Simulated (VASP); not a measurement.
# ZrHg (P4/mmm) in VASP: a series of runs, part 2 of 2

VASP 6.6.1.

**5. Single point, r2SCAN (21.77 Å³/atom)**

This run uses another cell than the first one, of 21.77 Å³/atom.

Input file POSCAR:

```
ZrHg
1.0
    3.1701417824      0.0000000000      0.0000000000
    0.0000000000      3.1701417824      0.0000000000
    0.0000000000      0.0000000000      4.3331422931
Zr Hg
1 1
Direct
    0.5000000000      0.5000000000      0.5000000000
    0.0000000000      0.0000000000      0.0000000000
```

Input file INCAR.step1:

```
ALGO     = Normal         # electronic algorithm
EDIFF    = 1E-4           # SCF threshold, eV
ENCUT    = 520            # plane-wave cutoff, eV
GGA      = PE             # functional
ISMEAR   = 0              # smearing method
LASPH    = True           # aspherical terms in the spheres
LCHARG   = False          # write CHGCAR
LREAL    = False          # projectors in reciprocal space
LWAVE    = True           # write WAVECAR
NBANDS   = 19             # bands
NELM     = 60             # most SCF steps
PREC     = Accurate       # precision mode
SIGMA    = 0.1            # smearing width, eV
```

Input file INCAR.step2:

```
ALGO     = Normal         # electronic algorithm
EDIFF    = 1E-7           # SCF threshold, eV
ENCUT    = 520            # plane-wave cutoff, eV
ISIF     = 2              # what is computed and relaxed
ISMEAR   = 0              # smearing method
ISTART   = 1            
LASPH    = True           # aspherical terms in the spheres
LCHARG   = False          # write CHGCAR
LMIXTAU  = True         
LREAL    = False          # projectors in reciprocal space
LWAVE    = False          # write WAVECAR
METAGGA  = R2SCAN         # meta-GGA
NBANDS   = 19             # bands
NELM     = 60             # most SCF steps
PREC     = Accurate       # precision mode
SIGMA    = 0.1            # smearing width, eV
```

Input file KPOINTS:

```
k-points
0
Gamma
  14 14 10
```

Launch:

```sh
cat potpaw_PBE.64/Zr_sv/POTCAR potpaw_PBE.64/Hg/POTCAR > POTCAR
cp INCAR.step1 INCAR
mpirun -np 1 vasp_std > vasp.out
cp INCAR.step2 INCAR
mpirun -np 1 vasp_std > vasp.out
```

It took 6.3 min on 1 thread of Intel Xeon 8259CL, shared host; peak memory 0.3 GiB.

It converged, with:

```
Free energy            : -72.5724 eV
Pressure               : -2.7 GPa
Band gap on the k mesh : zero (bands 12 and 13 overlap by 1.31 eV)
```

Stress tensor (GPa, compression positive):
```
-2.70  0.00  0.00
 0.00 -2.70  0.00
 0.00  0.00 -2.80
```

Levels at points of the mesh, in eV from the Fermi level:
| k point | band 10 | band 11 | band 12 | band 13 | band 14 | band 15 |
| --- | --- | --- | --- | --- | --- | --- |
| (0.00, 0.00, 0.00) | -6.94 | -0.91 | -0.63 | 1.22 | 3.37 | 3.37 |
| (0.50, 0.00, 0.00) | -3.90 | -3.64 | -1.43 | -0.50 | 2.03 | 3.24 |
| (0.50, 0.50, 0.00) | -2.94 | 0.51 | 0.51 | 1.59 | 1.59 | 2.05 |
| (0.00, 0.00, 0.50) | -6.60 | -4.63 | -1.19 | 1.27 | 2.14 | 2.14 |
| (0.50, 0.00, 0.50) | -4.39 | -1.37 | -0.54 | -0.30 | 2.68 | 3.11 |
| (0.50, 0.50, 0.50) | -2.64 | -2.01 | -2.01 | -0.08 | 2.90 | 5.76 |

Caveat: the PAW data sets were made with another functional, which shifts forces and pressure a little; spin-orbit coupling is left out, which moves the levels of the heavy elements.

**6. Single point, r2SCAN (22.41 Å³/atom)**

This run uses another cell than the first one, of 22.41 Å³/atom.

Input file POSCAR:

```
ZrHg
1.0
    3.2040617206      0.0000000000      0.0000000000
    0.0000000000      3.2040617206      0.0000000000
    0.0000000000      0.0000000000      4.3654318917
Zr Hg
1 1
Direct
    0.5000000000      0.5000000000      0.5000000000
    0.0000000000      0.0000000000      0.0000000000
```

Input file INCAR.step1:

```
SYSTEM = ZrHg
  PREC = Accurate
  ENCUT = 520
  ISMEAR = 0
  SIGMA = 0.1
  LREAL = .FALSE.
  LASPH = .TRUE.
  NELM = 60
  NBANDS = 19
  GGA = PE
  ALGO = Normal
  EDIFF = 1E-4
  LWAVE = .TRUE.
  LCHARG = .FALSE.
```

Input file INCAR.step2:

```
SYSTEM = ZrHg
  PREC = Accurate
  ENCUT = 520
  EDIFF = 1E-6
  ISMEAR = 0
  SIGMA = 0.1
  LREAL = .FALSE.
  LASPH = .TRUE.
  NELM = 60
  ALGO = Normal
  ISIF = 2
  LWAVE = .FALSE.
  LCHARG = .TRUE.
  METAGGA = R2SCAN
  LMIXTAU = .TRUE.
  LELF = .TRUE.
  LVHAR = .TRUE.
  NBANDS = 19
  ISTART = 1
```

Input file KPOINTS:

```
regular mesh
0
G
  14 14 10
  0 0 0
```

Potentials or basis: VASP PAW PBE potentials, release 64 (Zr_sv, Hg).

Launch:

```sh
cat potpaw_PBE.64/Zr_sv/POTCAR potpaw_PBE.64/Hg/POTCAR > POTCAR
cp INCAR.step1 INCAR
mpirun -np 1 vasp_std > vasp.out
cp INCAR.step2 INCAR
mpirun -np 1 vasp_std > vasp.out
```

Wall time 13 min (1 thread of AMD EPYC 7R43 (Zen 3), shared host); peak memory 0.27 GiB.

Results (log left out):

| Property | Result |
| --- | --- |
| Free energy | -72.5406 eV |
| Pressure | -5.4 GPa |
| Band gap on the k mesh | zero (bands 12 and 13 overlap by 1.25 eV) |

Stress tensor (GPa, compression positive):
```
-5.33  0.00  0.00
 0.00 -5.33  0.00
 0.00  0.00 -5.44
```

Levels at points of the mesh, in eV from the Fermi level:
| k point | band 8 | band 9 | band 10 | band 11 | band 12 | band 13 | band 14 | band 15 | band 16 | band 17 |
| --- | --- | --- | --- | --- | --- | --- | --- | --- | --- | --- |
| (0.00, 0.00, 0.00) | -7.26 | -7.26 | -6.89 | -0.87 | -0.62 | 1.22 | 3.25 | 3.25 | 4.38 | 7.92 |
| (0.50, 0.00, 0.00) | -7.36 | -7.12 | -3.92 | -3.54 | -1.34 | -0.46 | 1.98 | 3.13 | 5.84 | 6.92 |
| (0.50, 0.50, 0.00) | -7.62 | -6.35 | -2.93 | 0.50 | 0.50 | 1.53 | 1.53 | 1.96 | 4.17 | 5.53 |
| (0.00, 0.00, 0.50) | -7.19 | -6.88 | -6.51 | -4.55 | -1.13 | 1.28 | 2.08 | 2.08 | 4.31 | 11.91 |
| (0.50, 0.00, 0.50) | -7.22 | -7.18 | -4.36 | -1.30 | -0.54 | -0.33 | 2.61 | 3.00 | 3.32 | 4.72 |
| (0.50, 0.50, 0.50) | -7.03 | -6.34 | -2.51 | -1.92 | -1.92 | -0.20 | 2.82 | 5.53 | 6.45 | 6.45 |

Caveat: the cell stands under tension; the PAW data sets were made with another functional, which shifts forces and pressure a little; spin-orbit coupling is left out, which moves the levels of the heavy elements.

**7. Summary**

```csv
cell,gap on the mesh (eV),pressure (GPa)
"a = 3.061, b = 3.061, c = 4.242 Å, 2 atoms",none,8.4
"a = 3.099, b = 3.099, c = 4.271 Å, 2 atoms",none,4.0
"a = 3.135, b = 3.135, c = 4.301 Å, 2 atoms",none,0.4
"a = 3.170, b = 3.170, c = 4.333 Å, 2 atoms",none,-2.7
"a = 3.204, b = 3.204, c = 4.365 Å, 2 atoms",none,-5.4
```

Alike in all rows: task single point; level r2SCAN; potentials or basis VASP PAW PBE potentials, release 64 (Zr_sv, Hg); no spin polarisation; k mesh 14 × 14 × 10; cutoff (eV) 520; smearing gaussian 0.1 eV.

Caveats: the PAW data sets were made with another functional, which shifts forces and pressure a little; spin-orbit coupling is left out, which moves the levels of the heavy elements; the cell stands under pressure (at least some runs); the cell stands under tension (at least some runs).

Absolute energies hang on the potentials; compare differences alone.
